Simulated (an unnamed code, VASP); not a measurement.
# SnSe2: VASP beside the unnamed code, part 2 of 2

Wanted: the spread between two codes on one cell, functional and k mesh. The cell is taken from a series of runs on this material, whose earlier steps may have relaxed, scaled, displaced or heated it; both programs get it as it stands.

VASP 6.6.1 and the unnamed code.

So far: The starting structure; the unnamed code: zone-centre phonons, PBEsol with D3(BJ).

## Step 3: VASP: zone-centre phonons, PBEsol with D3(BJ)

Level of this step: PBEsol with D3(BJ); plane waves and PAW (Se, Sn_d) (VASP).

The same cell, functional, mesh and smearing now go to VASP, with its own data sets.

Lines of VASP's logs that name or quote its potential files are left out.

INCAR reads:

```
SYSTEM = SnSe2
PREC = Accurate
ENCUT = 500
EDIFF = 1E-08
NELM = 120
ISMEAR = 0
SIGMA = 0.02
LREAL = .FALSE.
ALGO = Normal
GGA = PS
IVDW = 12
NBANDS = 19
LORBIT = 11
LWAVE = .FALSE.
LCHARG = .FALSE.
ISIF = 2
IBRION = 6
NFREE = 2
POTIM = 0.015
NSW = 1
LASPH = .TRUE.
GGA_COMPAT = .FALSE.
KPAR = 2
```

POSCAR reads:

```
SnSe2
1.0
    3.7829984429      0.0000000000      0.0000000000
   -1.8914992214      3.2761727541      0.0000000000
    0.0000000000      0.0000000000      5.6718358356
Se Sn
2 1
Direct
    0.3333333333      0.6666666667      0.2795041109
    0.6666666667      0.3333333333      0.7204958891
    0.0000000000      0.0000000000      0.0000000000
```

KPOINTS reads:

```
Automatic mesh
0
Gamma
12 12 6
0 0 0
```

The projector-augmented-wave data sets are Se and Sn_d (PBE family, release 64).

Started as:

```console
mpirun -np 2 vasp_std
```

Numbers of over 12 decimals in the logs are rounded to 6 here.

Log:

```text
[banner, memory and clock lines left out]
running    2 mpi-ranks, on    1 nodes
 distrk:  each k-point on    1 cores,    2 groups
 distr:  one band on    1 cores,    1 groups

 POSCAR found type information on POSCAR SeSn
 POSCAR found :  2 types and       3 ions
|                                                                             |
|               ----> ADVICE to this user running VASP <----                  |
|                                                                             |
|     You enforced a specific xc type in the INCAR file but a different       |
|     [... a line on the potential file left out ...]
|     I HOPE YOU KNOW WHAT YOU ARE DOING!                                     |
|                                                                             |

 LDA part: xc-table for (Slater+PW92), standard interpolation
 POSCAR, INCAR and KPOINTS ok, starting setup
 FFT: planning ... GRIDC
 FFT: planning ... GRID_SOFT
 FFT: planning ... GRID
 WAVECAR not read
 entering main loop
       N       E                     dE             d eps       ncg     rms          rms(c)
DAV:   1     0.197602911324E+03    0.19760E+03   -0.12129E+04  3849   0.156E+03
DAV:   2     0.904455813074E+01   -0.18856E+03   -0.18262E+03  4033   0.386E+02
DAV:   3    -0.124188537111E+02   -0.21463E+02   -0.20966E+02  4688   0.115E+02
DAV:   4    -0.131443271582E+02   -0.72547E+00   -0.72343E+00  4566   0.213E+01
DAV:   5    -0.131600878663E+02   -0.15761E-01   -0.15759E-01  5118   0.338E+00    0.531E+00
DAV:   6    -0.129430244390E+02    0.21706E+00   -0.42785E-01  5530   0.762E+00    0.337E+00
DAV:   7    -0.129186407454E+02    0.24384E-01   -0.13283E-01  4519   0.262E+00    0.934E-01
DAV:   8    -0.129168868485E+02    0.17539E-02   -0.10670E-02  4856   0.105E+00    0.271E-01
DAV:   9    -0.129168851422E+02    0.17063E-05   -0.12263E-03  4073   0.252E-01    0.764E-02
DAV:  10    -0.129168828119E+02    0.23303E-05   -0.93494E-05  4573   0.627E-02    0.262E-02
DAV:  11    -0.129168918132E+02   -0.90013E-05   -0.17607E-05  3956   0.250E-02    0.565E-03
DAV:  12    -0.129168920879E+02   -0.27474E-06   -0.11544E-06  5136   0.867E-03    0.469E-03
DAV:  13    -0.129168920990E+02   -0.11092E-07   -0.45842E-07  4013   0.567E-03    0.140E-03
DAV:  14    -0.129168921156E+02   -0.16640E-07   -0.26332E-08  3867   0.109E-03    0.486E-04
DAV:  15    -0.129168921088E+02    0.68553E-08   -0.40544E-09  2647   0.554E-04
   1 F= -.14004160E+02 E0= -.14004135E+02  d E =-.507404E-04
[... from here on, the cycles between the ionic steps are left out ...]
   2 F= -.14003686E+02 E0= -.14003659E+02  d E =-.526339E-04
   3 F= -.14003686E+02 E0= -.14003659E+02  d E =-.526390E-04
   4 F= -.14003532E+02 E0= -.14003502E+02  d E =-.615914E-04
   5 F= -.14002863E+02 E0= -.14002809E+02  d E =-.108571E-03
   6 F= -.14003529E+02 E0= -.14003504E+02  d E =-.510153E-04
   7 F= -.14003529E+02 E0= -.14003504E+02  d E =-.510127E-04
   8 F= -.14002493E+02 E0= -.14002468E+02  d E =-.504733E-04
 Finite differences progress:
  Degree of freedom:   4/  4
  Displacement:        1/  2
  Total:               7/  8
 bond charge predicted
       N       E                     dE             d eps       ncg     rms          rms(c)
DAV:   1    -0.129040969347E+02    0.11129E-01   -0.43659E+00  4888   0.117E+01    0.416E-01
DAV:   2    -0.129152497860E+02   -0.11153E-01   -0.12774E-01  5206   0.255E+00    0.156E-01
DAV:   3    -0.129153063591E+02   -0.56573E-04   -0.23677E-03  4486   0.404E-01    0.944E-02
DAV:   4    -0.129152417660E+02    0.64593E-04   -0.16836E-04  5406   0.101E-01    0.524E-02
DAV:   5    -0.129152259691E+02    0.15797E-04   -0.71268E-05  4339   0.631E-02    0.177E-02
DAV:   6    -0.129152257362E+02    0.23286E-06   -0.11768E-05  4577   0.191E-02    0.981E-03
DAV:   7    -0.129152258564E+02   -0.12023E-06   -0.38059E-06  4106   0.131E-02    0.217E-03
DAV:   8    -0.129152258659E+02   -0.95106E-08   -0.25100E-07  4131   0.350E-03    0.619E-04
DAV:   9    -0.129152258750E+02   -0.90758E-08   -0.12281E-08  3383   0.912E-04
   9 F= -.14002493E+02 E0= -.14002468E+02  d E =-.504725E-04
 Finite differences progress:
  Degree of freedom:   4/  4
  Displacement:        2/  2
  Total:               8/  8
```

From OUTCAR (step 3):

```text
ion  position               nearest neighbor table
   1  0.333  0.667  0.280-   3 2.70   3 2.70   3 2.70
   2  0.667  0.333  0.720-   3 2.70   3 2.70   3 2.70
   3  0.000  0.000  0.000-   1 2.70   2 2.70   2 2.70   1 2.70   2 2.70   1 2.70

  LATTYP: Found a hexagonal cell.
 ALAT       =     3.7829984429
 C/A-ratio  =     1.4992963706

 Subroutine GETGRP returns: Found 12 space group operations
 (whereof 12 operations were pure point group operations)

The static configuration has the point symmetry D_3d.

 Found    100 irreducible k-points:

   k-points           NKPTS =    100   k-points in BZ     NKDIM =    100   number of bands    NBANDS=     19

   dimension x,y,z NGX =    28 NGY =   28 NGZ =   42
   dimension x,y,z NGXF=    56 NGYF=   56 NGZF=   84

   ENCUT  =  500.0 eV  36.75 Ry    6.06 a.u.   6.90  6.90 10.34*2*pi/ulx,y,z

   NELECT =      26.0000    total number of electrons

 k-points in reciprocal lattice and weights: Automatic mesh
   0.00000000  0.00000000  0.00000000       0.001
   0.08333333  0.00000000  0.00000000       0.007
   0.16666667  0.00000000  0.00000000       0.007
   0.25000000  0.00000000  0.00000000       0.007
   0.33333333  0.00000000  0.00000000       0.007
   0.41666667  0.00000000  0.00000000       0.007
   0.50000000  0.00000000  0.00000000       0.003
   0.08333333  0.08333333  0.00000000       0.007
   0.16666667  0.08333333  0.00000000       0.014
[...]
0.33333333  0.25000000  0.50000000       0.014
   0.33333333  0.33333333  0.50000000       0.002

 Edisp (eV)   -1.08727

 average (electrostatic) potential at core
       1 -52.3294       2 -52.4001       3-101.3987

 E-fermi :   5.5958

 k-point     1 :       0.0000    0.0000    0.0000
  band No.  band energies     occupation
    ...
      9       4.5086      2.00000
     10       4.5086      2.00000
     11       4.6191      2.00000
     12       4.6191      2.00000
     13       5.4213      2.00000
     14       6.0757      0.00000
     15       8.2179      0.00000
     16       9.9014      0.00000
     17       9.9014      0.00000
     18      13.4485      0.00000
    ...

 k-point     2 :       0.0833    0.0000    0.0000
  band No.  band energies     occupation
    ...
      9       3.5195      2.00000
     10       4.0585      2.00000
     11       4.2371      2.00000
     12       4.9386      2.00000
     13       5.5738      1.87966
     14       6.8131      0.00000
     15       8.5750      0.00000
     16       9.5795      0.00000
     17       9.9803      0.00000
     18      13.1530      0.00000
    ...

 k-point     3 :       0.1667    0.0000    0.0000
  band No.  band energies     occupation
    ...
      9       2.2419      2.00000
     10       3.3881      2.00000
     11       3.5235      2.00000
     12       5.1240      2.00000
     13       5.4923      2.00000
     14       7.4983      0.00000
     15       8.8615      0.00000
     16       9.7566      0.00000
     17      10.1299      0.00000
     18      12.0456      0.00000
    ...

 Edisp (eV)   -1.08727

  Total       0.42292     0.42292     0.42509     0.00000    -0.00000     0.00000
  in kB       9.63930     9.63930     9.68878     0.00000    -0.00000     0.00000
  external pressure =        9.66 kB  Pullay stress =        0.00 kB

  energy-cutoff  :      500.00
  volume of cell :       70.30
      direct lattice vectors                 reciprocal lattice vectors
     3.782998443  0.000000000  0.000000000     0.264340579  0.152617105  0.000000000
    -1.891499221  3.276172754  0.000000000     0.000000000  0.305234209  0.000000000
     0.000000000  0.000000000  5.671835836     0.000000000  0.000000000  0.176309757

 POSITION                                       TOTAL-FORCE (eV/Angst)
 -----------------------------------------------------------------------------------
     -0.00000      2.18412      1.58530         0.000000      0.000000     -0.087588
      1.89150      1.09206      4.08653         0.000000     -0.000000     -0.134540
      0.00000      0.00000     -0.01500        -0.000000      0.000000      0.222129
 -----------------------------------------------------------------------------------
    total drift:                                0.000000     -0.000000      0.000136

  FREE ENERGIE OF THE ION-ELECTRON SYSTEM (eV)
  ---------------------------------------------------
  free  energy   TOTEN  =       -14.0024928305 eV

  energy  without entropy=      -14.0024423579  energy(sigma->0) =      -14.00246759

 Eigenvectors and eigenvalues of the dynamical matrix
 ----------------------------------------------------

   1 f  =    7.307173 THz    45.912319 2PiTHz  243.741042 cm-1    30.220024 meV
             X         Y         Z           dx          dy          dz
     -0.000000  2.184115  1.585301     0.000000    0.000000   -0.463154
      1.891499  1.092058  4.086534     0.000000    0.000000   -0.463154
      0.000000  0.000000  0.000000     0.000000    0.000000    0.755630

   2 f  =    5.433937 THz    34.142434 2PiTHz  181.256631 cm-1    22.472948 meV
             X         Y         Z           dx          dy          dz
     -0.000000  2.184115  1.585301     0.000000   -0.000000   -0.707107
      1.891499  1.092058  4.086534    -0.000000   -0.000000    0.707107
      0.000000  0.000000  0.000000    -0.000000    0.000000    0.000000

   3 f  =    4.505273 THz    28.307468 2PiTHz  150.279746 cm-1    18.632305 meV
             X         Y         Z           dx          dy          dz
     -0.000000  2.184115  1.585301    -0.139110   -0.442304    0.000000
      1.891499  1.092058  4.086534    -0.139110   -0.442304   -0.000000
      0.000000  0.000000  0.000000     0.226520    0.720223    0.000000

   4 f  =    4.505273 THz    28.307468 2PiTHz  150.279746 cm-1    18.632305 meV
             X         Y         Z           dx          dy          dz
     -0.000000  2.184115  1.585301     0.442304   -0.139110    0.000000
      1.891499  1.092058  4.086534     0.442304   -0.139110   -0.000000
      0.000000  0.000000  0.000000    -0.720223    0.226520    0.000000

   5 f  =    4.173355 THz    26.221964 2PiTHz  139.208143 cm-1    17.259602 meV
             X         Y         Z           dx          dy          dz
     -0.000000  2.184115  1.585301    -0.212148   -0.674532   -0.000000
      1.891499  1.092058  4.086534     0.212148    0.674532    0.000000
      0.000000  0.000000  0.000000    -0.000000    0.000000    0.000000

   6 f  =    4.173355 THz    26.221964 2PiTHz  139.208143 cm-1    17.259602 meV
             X         Y         Z           dx          dy          dz
     -0.000000  2.184115  1.585301    -0.674532    0.212148   -0.000000
      1.891499  1.092058  4.086534     0.674532   -0.212148    0.000000
      0.000000  0.000000  0.000000     0.000000   -0.000000    0.000000

   7 f/i=    0.000783 THz     0.004920 2PiTHz    0.026118 cm-1     0.003238 meV
             X         Y         Z           dx          dy          dz
     -0.000000  2.184115  1.585301    -0.000000   -0.000000    0.534311
      1.891499  1.092058  4.086534    -0.000000   -0.000000    0.534311
      0.000000  0.000000  0.000000     0.000000    0.000000    0.654999

   8 f/i=    0.003818 THz     0.023992 2PiTHz    0.127368 cm-1     0.015792 meV
             X         Y         Z           dx          dy          dz
     -0.000000  2.184115  1.585301    -0.532911   -0.031973   -0.000000
      1.891499  1.092058  4.086534    -0.532911   -0.031973    0.000000
      0.000000  0.000000  0.000000    -0.654543   -0.039270    0.000000

   9 f/i=    0.003818 THz     0.023992 2PiTHz    0.127368 cm-1     0.015792 meV
             X         Y         Z           dx          dy          dz
     -0.000000  2.184115  1.585301    -0.031973    0.532911   -0.000000
      1.891499  1.092058  4.086534    -0.031973    0.532911    0.000000
      0.000000  0.000000  0.000000    -0.039270    0.654543    0.000000

 ELASTIC MODULI CONTR FROM IONIC RELAXATION (kBar)
 Direction    XX          YY          ZZ          XY          YZ          ZX
 --------------------------------------------------------------------------------
 XX        -127.4229    -92.5823   -293.7581     -0.0000     64.1600      0.0000
 YY         -92.5823   -127.4229   -293.7581     -0.0000    -64.1600     -0.0000
 ZZ        -293.7581   -293.7581   -784.4710     -0.0000      0.0000     -0.0000
 XY          -0.0000     -0.0000     -0.0000    -17.4203     -0.0000     64.1599
 YZ          64.1600    -64.1600      0.0000     -0.0000   -236.3052     -0.0000
 ZX           0.0000     -0.0000     -0.0000     64.1599     -0.0000   -236.3046
 --------------------------------------------------------------------------------

 total charge
# of ion       s       p       d       tot
------------------------------------------
    1        1.493   2.294   0.034   3.821
    2        1.493   2.294   0.034   3.821
    3        1.074   1.051  10.106  12.231
--------------------------------------------------
tot          4.059   5.639  10.175  19.873

[... 3 further parts left out ...]
```

CONTCAR:

```
SnSe2
   1.00000000000000
     3.7829984428999999    0.0000000000000000    0.0000000000000000
    -1.8914992213999999    3.2761727541000001    0.0000000000000000
     0.0000000000000000    0.0000000000000000    5.6718358355999996
  Se              Sn
     2     1
Direct
     0.3333333332999970    0.6666666667000030    0.2795041108999996
     0.6666666667000030    0.3333333332999970    0.7204958891000004
     0.0000000000000000    0.0000000000000000   -0.0026446463605048
```

Levels, forces or a CONTCAR printed for this step are those of its last displaced cell, not of the structure at rest.

## Step 4: Side by side

Known differences besides the potentials themselves: the data sets hold 46 valence electrons in the unnamed code (on its PAW soft_1 files) and 26 in VASP; the cutoff is 420 eV in the unnamed code and 500 eV in VASP; the unnamed code makes its cores anew for this functional, VASP keeps those of its PBE data sets; the unnamed code takes the dispersion share of the force constants at frozen C6 weights, VASP differentiates the full forces; VASP uses finite displacements, the unnamed code perturbation theory. Total energies have different zeros and are not compared.

Compared:

| quantity | unnamed code | VASP | difference |
| --- | --- | --- | --- |
| optical mode 1 to 2 (cm⁻¹) | 138.8 | 139.2 | -0.29 % |
| optical mode 3 to 4 (cm⁻¹) | 150.0 | 150.3 | -0.17 % |
| optical mode 5 (cm⁻¹) | 183.4 | 181.3 | +1.18 % |
| optical mode 6 (cm⁻¹) | 242.9 | 243.7 | -0.35 % |

Modes are paired by rising frequency, not by their patterns, so a pair may set unlike modes beside each other; they are those without the splitting of longitudinal modes.

## Step 5: What came out

| Item | Value |
| --- | --- |
| r.m.s. difference of the optical zone-centre modes, each program's sorted by frequency (zone-centre phonons, PBEsol with D3(BJ)) | 0.98 cm⁻¹ |
| difference in optical mode 5 (zone-centre phonons, PBEsol with D3(BJ)) | +1.2 % |

The r.m.s. difference of the optical zone-centre modes, each program's sorted by frequency is 0.98 cm⁻¹ (zone-centre phonons, PBEsol with D3(BJ)). The data sets hold unlike numbers of valence electrons (46 in the unnamed code and 26 in VASP), so part of the differences may come from the potentials. Among the rows given in per cent, the largest difference of the zone-centre phonons, PBEsol with D3(BJ) pair is in optical mode 5, +1.2 %. How closely two codes agree says nothing of how well the functional describes the real material.

[Lines on the potential files, build, host, timing and source positions are cut from VASP's logs without a mark.]

[Logs are printed without paths, hosts, clocks, repeated set-up lines and the standing remarks that a program may print on its own settings, such as how far it seeks lower states.]

[Hosts, paths, dates, database ids (printed as entryN), source tags and the programs' standing remarks are cut or masked in the printed files.]

[VASP runs that did not converge can be left out without a line of their own.]
